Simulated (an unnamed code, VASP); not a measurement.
# Cross-check of MoP between VASP and the unnamed code

Wanted: the spread between two codes on one cell, functional and k mesh. The cell is taken from a series of runs on this material, whose earlier steps may have relaxed, scaled, displaced or heated it; both programs get it as it stands.

Main program and level: unnamed code; plane waves, with VASP 6.6.1 beside it; LDA.

**1. The structure**

Symmetry: P-6m2, No. 187, hexagonal system. The conventional cell has a = 3.191 Å, b = 3.191 Å, c = 3.158 Å, α = 90.00°, β = 90.00°, γ = 120.00°. Nearest to Mo lie 6 P at 2.43 Å. Nearest to P lie 6 Mo at 2.43 Å. Farther neighbours are not listed.

**2. The unnamed code: relaxation of cell and atoms, LDA**

The unnamed code runs on its PAW soft_1 files.

The relaxed volume is the usual yardstick between codes: in a stiff, nearly cubic crystal its relative difference is about their pressure difference at one cell divided by the bulk modulus.

File input.yaml:

```yaml
crystal:
  lattice:
    - [3.1908687279, 0.0, 0.0]
    - [-1.595434364, 2.7633733785, 0.0]
    - [0.0, 0.0, 3.1576451969]
  atoms:
    - { symbol: Mo, position: [0.0, 0.0, 0.0] }
    - { symbol: P, position: [0.3333333333, 0.6666666667, 0.5] }
kpoints:
  mp_grid: { grid: [18, 18, 16] }
hamiltonian:
  xc: lda
  pseudopotentials: { kind: paw, paw: { folder: soft_1 }, xc_functional: pbe }
scf:
  occupations: { method: fermi_dirac, width: 0.15 }
output:
  forces: true
  stress: true
  eigenvalues: true
relax:
  adjacent_minimum: "off"
  f_tol: 0.001
  max_steps: 60
  cell: { stress_tol: 0.01 }
```

Command:

```console
$ dft run input.yaml --threads 4 --pin off --max-ram 8192MiB --backend cpu --events-out ev --progress --plain --runs-dir out
```

Numbers of over 12 decimals in the logs are rounded to 6 here.

What it wrote:

```text
Engine: dft, x86_64-unknown-linux-gnu
Pseudopotentials: kind: paw
Pseudopotential: Mo, paw, valence charge 14, recommended cutoff 420 eV (normal), soft_1/Mo.paw
Pseudopotential: P, paw, valence charge 5, recommended cutoff 420 eV (normal), soft_1/P.paw
Functional definition: SPW92
  exchange = slater_x
  correlation = pw_c
Crystal: 2 atoms, lattice volume = 27.843 Å³
Basis set: ecut = 420 eV, 551 PW (Γ)
Bands: 14, of which v1, the nominal top of the filled ones, is band 10 counted from 1 (9 counted from 0)
Symmetry: 12 space group operations
Space group: P-6m2 (ITA 187), of the structure as read, at distance tolerance 3.0e-5 Å
k-points: 333 of 5184 (time reversal used)
Non-local potential: Mo, projectors of the file, l = 0: 3, l = 1: 2, l = 2: 2, l = 3: 1
Non-local potential: P, projectors of the file, l = 0: 2, l = 1: 2, l = 2: 1
PAW form: soft (Blöchl's): semilocal exchange-correlation on the pseudo side does not see the compensation charge
PAW frozen core: Mo, regenerated for the run's functional, and the local potential with it (the file was generated under x = pbe(κ = 0.804, μ = 0.219515), c = pbe(β = 0.066725))
PAW frozen core: P, regenerated for the run's functional, and the local potential with it (the file was generated under x = pbe(κ = 0.804, μ = 0.219515), c = pbe(β = 0.066725))
PAW one-centre angular grid: Mo, 590 points (default); XC on 64 Gauss nodes
PAW one-centre angular grid: P, 110 points (default); XC on 64 Gauss nodes
Initial density: superposition of atomic densities (chi_scale 0.1, normalization cell, long waves kept (reshape's long-wave potential 0.00 eV rms))
Initial wavefunctions: pseudopotential atomic-orbital guess
Functional: x = slater, c = lda
SCF iter   1: F=—  HF=-5571.435351 eV  |F-HF|=—  |Δ(HF+E_count)|=         —  Δρ=9.62e-2  dr2=3.64e0  ethr=3.10e-3  ⟨swp⟩=5.2  Hψ=26991  notcnv=0
preconditioner: auto → none  [metal: Δε(μ)=0.026 eV  Ē_g=9.460 eV  σ=0.150 eV  W_gap=0.04  n_scr=8 (ndim 8)  ℏωp=23.3 eV  f_vac=0.000  D(μ)=0.81/eV (n_scr^D=8)  sad-step TF]
SCF iter   2: F=—  HF=-5570.876652 eV  |F-HF|=—  |Δ(HF+E_count)|=   5.59e-1  Δρ=6.46e-2  dr2=1.68e0  ethr=3.10e-3  ⟨swp⟩=2.1  Hψ=8692  notcnv=0
SCF iter   3: F=—  HF=-5570.441029 eV  |F-HF|=—  |Δ(HF+E_count)|=   4.36e-1  Δρ=3.61e-3  dr2=1.70e-3  ethr=3.10e-3  ⟨swp⟩=2.8  Hψ=8763  notcnv=0
SCF iter   4: F=—  HF=-5570.441007 eV  |F-HF|=—  |Δ(HF+E_count)|=   2.23e-5  Δρ=8.76e-4  dr2=1.66e-4  ethr=8.93e-6  ⟨swp⟩=2.1  Hψ=9684  notcnv=0
SCF iter   5: F=—  HF=-5570.440989 eV  |F-HF|=—  |Δ(HF+E_count)|=   1.77e-5  Δρ=1.70e-4  dr2=6.73e-6  ethr=8.76e-7  ⟨swp⟩=2.4  Hψ=7463  notcnv=0
SCF iter   6: F=—  HF=-5570.440989 eV  |F-HF|=—  |Δ(HF+E_count)|=   1.51e-7  Δρ=2.42e-5  dr2=6.91e-8  ethr=5.26e-10  ⟨swp⟩=4.2  Hψ=24861  notcnv=0
SCF iter   7: F=-5570.440989 eV  HF=-5570.440989 eV  |F-HF|=1.77e-9  |Δ(HF+E_count)|=   2.15e-8  Δρ=4.54e-6  dr2=3.27e-9  ethr=3.63e-10  ⟨swp⟩=2.3  Hψ=16000  notcnv=0
SCF 1 converged in 7 iterations: F = -5570.440989 eV  dr2 = 3.27e-9
  greatest PAW one-centre occupation: 0.998 electrons in one spin orbital (limit 2), on the Mo atom at site 0 (counted from 0), in its partial waves of l = 0
relax step   1: F+E_penalty+E_count = -5570.44098911 eV  Δ(F+E_penalty+E_count) = +0.000e0 eV  max|allowed force component| = 2.776e-17 eV/Å  Δτ_max = 0.0000 Å  P = +0.223 GPa  Ω = 27.843 Å³  (7 SCF iters, dr2 threshold 1.00e-7 eV, accepted)
[...]
relax step   3: F+E_penalty+E_count = -5570.44105671 eV  Δ(F+E_penalty+E_count) = -6.761e-5 eV  max|allowed force component| = 1.850e-17 eV/Å  Δτ_max = 0.0000 Å  P = +0.014 GPa  Ω = 27.875 Å³  energy of the carried Pulay correction = -3.918e-6 eV  (6 SCF iters, accepted)
[...]
relax step   4: F+E_penalty+E_count = -5570.44105665 eV  Δ(F+E_penalty+E_count) = +6.080e-8 eV  max|allowed force component| = 1.850e-17 eV/Å  Δτ_max = 0.0000 Å  P = +0.003 GPa  Ω = 27.876 Å³  energy of the carried Pulay correction = -4.053e-6 eV  (6 SCF iters, dr2 threshold 1.12e-9 eV, accepted)
[...]
relax step   5: F+E_penalty+E_count = -5570.44106080 eV  Δ(F+E_penalty+E_count) = -4.144e-6 eV  max|allowed force component| = 1.850e-17 eV/Å  Δτ_max = 0.0000 Å  P = +0.003 GPa  Ω = 27.876 Å³  stress off target by 4.48e-3 GPa  SCF on the basis re-selected at this cell (its energy is not comparable with the rows above)  (8 SCF iters)
basis re-selected at this cell: Δ(F+E_penalty+E_count) = -4.144e-6 eV, ΔP = +0.000 GPa vs the last step (what re-selecting the basis moved, of the pressure what is left beyond the Pulay correction that the steps carried, after the strain that the cell walked since its last selection, with what the two solves' SCF thresholds leave and, on support functions, any second-order correction that the steps lacked; it is no m [...]
SCF converged after 8 iterations
Free energy (F): -5570.441061 eV
Harris-Foulkes:  -5570.441061 eV  (|F-HF|=0.00e0)
Internal energy: -5570.384241 eV  (E = F + TS)
E sigma→0 (E₀):  -5570.412651 eV
Entropy (-TS):   -0.056820 eV (-28.410 meV/atom)
Fermi energy:    17.599267 eV
--- Per-component energies (eV) ---
  E_band       = -56.418421
  E_kinetic    = 498.943334
  E_local      = -994.445384  (includes V_loc(G=0)·N_el)
  E_nonlocal   = 187.381587
  E_hartree    = 354.223036
  E_xc         = -250.614082
  E_vxc        = -284.820211  (∫ρ·V_xc dr)
  E_paw        = -3629.640906  (= ΣΔE_a)
  E_vpaw       = -171.923863  (= ΣTr[D̂ρ^β])
  E_aug_tail   = 0.000043  (compensation charges beyond the density's cutoff)
  E_ewald      = -1736.822037
  E_core_change = 0.590167  (= ΣΔE_core)
  E_smearing   = -0.056820  (= −TS)
  E_closure    = 0.000000  (closes the sum)
  Σ components = -5570.441061   (vs F -5570.441061, Δ=0.00e0)
--- Forces (eV/Å), atoms counted from 1 ---
  atom   1  Mo     0.00000000    -0.00000000     0.00000000
  atom   2  P      0.00000000    -0.00000000    -0.00000000
  max |Σ_I F_I| component: 2.04e-16 eV/Å
--- Stress (GPa, compression-positive) ---
        0.002347      -0.000000       0.000000
       -0.000000       0.002347       0.000000
        0.000000       0.000000       0.004477
  P = ⅓ Tr σ = 0.0031 GPa (0.031 kbar)
--- Band table (eV; the first three rows and the last of 333) ---
  k-point 0: bands = [... 6 lower, 14.1711, 14.1711, 16.9600, 17.8836, 17.8836, 21.8496, 21.8496, 23.1776]
  k-point 1: bands = [... 6 lower, 14.2022, 14.2022, 16.9139, 17.7041, 17.7041, 22.0017, 22.0017, 23.2303]
  k-point 2: bands = [... 6 lower, 14.2923, 14.2923, 16.8615, 17.2747, 17.2747, 22.2673, 22.2673, 23.3810]
  k-point 332: bands = [... 6 lower, 11.7952, 14.3794, 16.2069, 19.1759, 21.0934, 21.9258, 21.9920, 22.7042]
--- Relaxed structure (4 steps of the walk, 3 accepted, 1 SCFs on fresh bases) ---
  F+E_penalty+E_count = -5570.44106080 eV   max|allowed force component| = 1.850e-17 eV/Å   (the final SCF, on the basis selected at the relaxed cell)
  cell:  # Å, volume = 27.8761 Å³
    - [3.194102, 2.8896770331642048e-11, 0]
    - [-1.597051, 2.766173, 0]
    - [0, 0, 3.155028]
  atoms:
    - { symbol: Mo, position: [0, -3.7007434155248955e-17, 0] }
    - { symbol: P, position: [0.333333, 0.666667, 0.5] }
```

Wall time 37 s (4 threads of Intel Xeon at 2.50GHz (Skylake/Cascade Lake), shared host); peak memory 0.51 GiB.

Reading the cycles: dr2 is the Hartree energy of the density residual (eV), the measure of convergence; HF is the Harris–Foulkes estimate of the energy, which meets the free energy F at convergence.

**3. VASP: relaxation of cell and atoms, LDA**

The same cell, functional (in two slightly different forms), mesh and smearing now go to VASP, with its own data sets.

Lines of VASP's logs that name or quote its potential files are left out.

File INCAR:

```
SYSTEM = MoP
PREC = Accurate
ENCUT = 500
EDIFF = 1E-07
NELM = 120
ISMEAR = -1
SIGMA = 0.15
LREAL = .FALSE.
ALGO = Normal
GGA = CA
NBANDS = 15
LASPH = .TRUE.
LORBIT = 11
LWAVE = .FALSE.
LCHARG = .FALSE.
ISIF = 3
IBRION = 2
NSW = 80
EDIFFG = -0.005
GGA_COMPAT = .FALSE.
NELMIN = 4
```

File POSCAR:

```
MoP
1.0
    3.1908690000      0.0000000000      0.0000000000
   -1.5954340000      2.7633730000      0.0000000000
    0.0000000000      0.0000000000      3.1576450000
Mo P
1 1
Direct
    0.0000000000      0.0000000000      0.0000000000
    0.3333332892      0.6666667873      0.5000001583
```

File KPOINTS:

```
Automatic mesh
0
Gamma
18 18 16
0 0 0
```

Potentials, in the order of the species: Mo_sv and P (LDA family, release 64).

Command:

```console
$ mpirun -np 1 vasp_std
```

What it wrote:

```text
[banner, memory and clock lines left out]
running    1 mpi-ranks, on    1 nodes
 distrk:  each k-point on    1 cores,    1 groups
 distr:  one band on    1 cores,    1 groups

 POSCAR found type information on POSCAR MoP
 POSCAR found :  2 types and       2 ions
 LDA part: xc-table for (Slater(with rela. corr.)+CA(PZ))
 , standard interpolation
 POSCAR, INCAR and KPOINTS ok, starting setup
 FFT: planning ... GRIDC
 FFT: planning ... GRID_SOFT
 FFT: planning ... GRID
 WAVECAR not read
 entering main loop
       N       E                     dE             d eps       ncg     rms          rms(c)
DAV:   1     0.121824630084E+03    0.12182E+03   -0.97014E+03  9998   0.118E+03
DAV:   2    -0.180510287570E+02   -0.13988E+03   -0.13675E+03 11866   0.335E+02
DAV:   3    -0.207471739836E+02   -0.26961E+01   -0.26754E+01 12237   0.454E+01
DAV:   4    -0.207606061235E+02   -0.13432E-01   -0.13429E-01 12146   0.355E+00
DAV:   5    -0.207607150131E+02   -0.10889E-03   -0.10889E-03 12405   0.309E-01    0.239E+01
DAV:   6    -0.198087401445E+02    0.95197E+00   -0.39032E+00 11194   0.178E+01    0.541E+00
DAV:   7    -0.197647136958E+02    0.44026E-01   -0.18929E-01 10340   0.424E+00    0.441E+00
DAV:   8    -0.197492527322E+02    0.15461E-01   -0.35324E-02 12874   0.139E+00    0.579E-01
DAV:   9    -0.197489839143E+02    0.26882E-03   -0.93453E-04 10767   0.253E-01    0.219E-01
DAV:  10    -0.197489390803E+02    0.44834E-04   -0.21938E-04 12678   0.142E-01    0.354E-02
DAV:  11    -0.197489381222E+02    0.95815E-06   -0.84164E-06 10823   0.287E-02    0.148E-02
DAV:  12    -0.197489381611E+02   -0.38908E-07   -0.35332E-07 12740   0.507E-03
   1 F= -.19748938E+02 E0= -.19720713E+02  d E =-.197489E+02
[...]
2 F= -.19748277E+02 E0= -.19719551E+02  d E =0.660914E-03
[...]
3 F= -.19749186E+02 E0= -.19720790E+02  d E =-.248320E-03
 curvature:  -0.17 expect dE=-0.140E-04 dE for cont linesearch -0.662E-08
 trial: gam= 0.06138 g(F)=  0.393E-44 g(S)=  0.813E-04 ort =-0.746E-05 (trialstep = 0.868E+00)
 search vector abs. value=  0.858E-04
 bond charge predicted
       N       E                     dE             d eps       ncg     rms          rms(c)
DAV:   1    -0.197494567221E+02   -0.27024E-03   -0.94190E-03 10116   0.990E-01    0.886E-02
DAV:   2    -0.197492648582E+02    0.19186E-03   -0.27897E-04 11866   0.150E-01    0.396E-02
DAV:   3    -0.197492186918E+02    0.46166E-04   -0.11675E-04 11936   0.889E-02    0.871E-03
DAV:   4    -0.197492186468E+02    0.44950E-07   -0.29140E-06 10781   0.152E-02    0.453E-03
DAV:   5    -0.197492186080E+02    0.38847E-07   -0.13630E-07 10189   0.309E-03
   4 F= -.19749219E+02 E0= -.19720765E+02  d E =-.321269E-04
 trial-energy change:   -0.000032  1 .order   -0.000033   -0.000070    0.000005
 step:   0.8123(harm=  0.8151)  dis= 0.00000  next Energy=   -19.749219 (dE=-0.323E-04)
 reached required accuracy - stopping structural energy minimisation
```

Parts of OUTCAR (step 3):

```text
ion  position               nearest neighbor table
   1  0.000  0.000  0.000-   2 2.43   2 2.43   2 2.43   2 2.43   2 2.43   2 2.43
   2  0.333  0.667  0.500-   1 2.43   1 2.43   1 2.43   1 2.43   1 2.43   1 2.43

  LATTYP: Found a hexagonal cell.
 ALAT       =     3.1908690000
 C/A-ratio  =     0.9895877894

 Subroutine GETGRP returns: Found 12 space group operations
 (whereof 12 operations were pure point group operations)

The static configuration has the point symmetry D_3h.

 Found    333 irreducible k-points:

   k-points           NKPTS =    333   k-points in BZ     NKDIM =    333   number of bands    NBANDS=     15

   dimension x,y,z NGX =    24 NGY =   24 NGZ =   24
   dimension x,y,z NGXF=    48 NGYF=   48 NGZF=   48

   ENCUT  =  500.0 eV  36.75 Ry    6.06 a.u.   5.82  5.82  5.76*2*pi/ulx,y,z

   NELECT =      19.0000    total number of electrons

 k-points in reciprocal lattice and weights: Automatic mesh
   0.00000000  0.00000000  0.00000000       0.000
   0.05555556 -0.00000000  0.00000000       0.001
   0.11111111 -0.00000000  0.00000000       0.001
   0.16666667 -0.00000000  0.00000000       0.001
   0.22222222 -0.00000000  0.00000000       0.001
   0.27777778  0.00000000  0.00000000       0.001
   0.33333333  0.00000000  0.00000000       0.001
   0.38888889  0.00000000  0.00000000       0.001
   0.44444444 -0.00000000  0.00000000       0.001
[...]
0.33333333  0.27777778  0.50000000       0.002
   0.33333333  0.33333333  0.50000000       0.000

 average (electrostatic) potential at core
       1 -69.5798       2 -77.9663

 E-fermi :  12.2504

 k-point     1 :       0.0000    0.0000    0.0000
  band No.  band energies     occupation
    ...
      5      -1.8067      2.00000
      6       7.8634      2.00000
      7       8.8249      2.00000
      8       8.8249      2.00000
      9      11.6095      1.97249
     10      12.5351      0.26070
     11      12.5351      0.26070
     12      16.4889      0.00000
     13      16.4889      0.00000
     14      17.8354      0.00000
    ...

 k-point     2 :       0.0556   -0.0000    0.0000
  band No.  band energies     occupation
    ...
      5      -1.7476      2.00000
      6       7.8465      2.00000
      7       8.7583      2.00000
      8       8.8769      2.00000
      9      11.1987      1.99820
     10      12.5105      0.30022
     11      12.9907      0.01427
     12      16.2240      0.00000
     13      16.3679      0.00000
     14      18.0503      0.00000
    ...

 k-point     3 :       0.1111   -0.0000    0.0000
  band No.  band energies     occupation
    ...
      5      -1.5732      2.00000
      6       7.7243      2.00000
      7       8.6549      2.00000
      8       9.0293      2.00000
      9      10.5742      1.99997
     10      12.4406      0.43924
     11      13.7434      0.00010
     12      15.5997      0.00000
     13      16.0581      0.00000
     14      18.5935      0.00000
    ...

  Total       -0.0007724     -0.0007724      0.0038188     -0.0000000     -0.0000000     -0.0000000
  in kB       -0.0442902     -0.0442901      0.2189687     -0.0000000     -0.0000000     -0.0000000
  external PRESSURE =       0.0434628 kB  Pullay stress =       0.0000000 kB

  energy-cutoff  :      500.00
  volume of cell :       27.94
      direct lattice vectors                 reciprocal lattice vectors
     3.196751745  0.000000001  0.000000000     0.312817535  0.180605271  0.000000000
    -1.598375371  2.768467603  0.000000000    -0.000000000  0.361210656 -0.000000000
    -0.000000000  0.000000000  3.157202896     0.000000000 -0.000000000  0.316736058

 POSITION                                       TOTAL-FORCE (eV/Angst)
 -----------------------------------------------------------------------------------
      0.00000      0.00000      0.00000        -0.000000     -0.000000      0.000000
      0.00000      1.84565      1.57860         0.000000      0.000000      0.000000
 -----------------------------------------------------------------------------------
    total drift:                                0.000036     -0.000053     -0.000003

  FREE ENERGIE OF THE ION-ELECTRON SYSTEM (eV)
  ---------------------------------------------------
  free  energy   TOTEN  =       -19.7492186080 eV

  energy  without entropy=      -19.6923108846  energy(sigma->0) =      -19.72076475

 reached required accuracy - stopping structural energy minimisation

 total charge
# of ion       s       p       d       tot
------------------------------------------
    1        2.284   6.206   4.195  12.684
    2        1.018   1.535   0.000   2.553
--------------------------------------------------
tot          3.301   7.741   4.195  15.237

[... 3 further parts left out ...]
```

CONTCAR:

```
MoP
   1.00000000000000
     3.1967517450077398    0.0000000010653345    0.0000000000000000
    -1.5983753706594541    2.7684676026892974    0.0000000000000000
    -0.0000000000000000    0.0000000000000000    3.1572028960408201
  Mo              P
     1     1
Direct
     0.0000000000000000    0.0000000000000000    0.0000000000000000
     0.3333332891999987    0.6666667873000023    0.5000001582999971
```

**4. Side by side**

Known differences besides the potentials themselves: the two LDA forms differ slightly; the cutoff is 420 eV in the unnamed code and 500 eV in VASP; VASP's log shows a relativistic correction to its local exchange, the unnamed code's none; the unnamed code adds a Pulay correction to the stress that steers its cell, VASP none. Total energies have different zeros and are not compared.

Compared:

| quantity | unnamed code | VASP | difference |
| --- | --- | --- | --- |
| volume (Å³) | 27.88 | 27.94 | -0.23 % |
| edge a after relaxation, in the typed setting (Å) | 3.194 | 3.197 | -0.08 % |
| edge c after relaxation, in the typed setting (Å) | 3.155 | 3.157 | -0.07 % |

**5. Outcome**

```
difference in volume (relaxation of cell and atoms, LDA) : -0.23 %
```

The difference in volume is -0.23 % (relaxation of cell and atoms, LDA), within the 1.2 % picked in this series as the mark of a large difference, as far as the stopping tolerances let one tell. How closely two codes agree says nothing of how well the functional describes the real material.

[Lines on the potential files, build, host, timing and source positions are cut from VASP's logs without a mark.]

[Logs are printed without paths, hosts, clocks, repeated set-up lines and the standing remarks that a program may print on its own settings, such as how far it seeks lower states.]

[Hosts, paths, dates, database ids (printed as entryN), source tags and the programs' standing remarks are cut or masked in the printed files.]

[VASP runs that did not converge can be left out without a line of their own.]
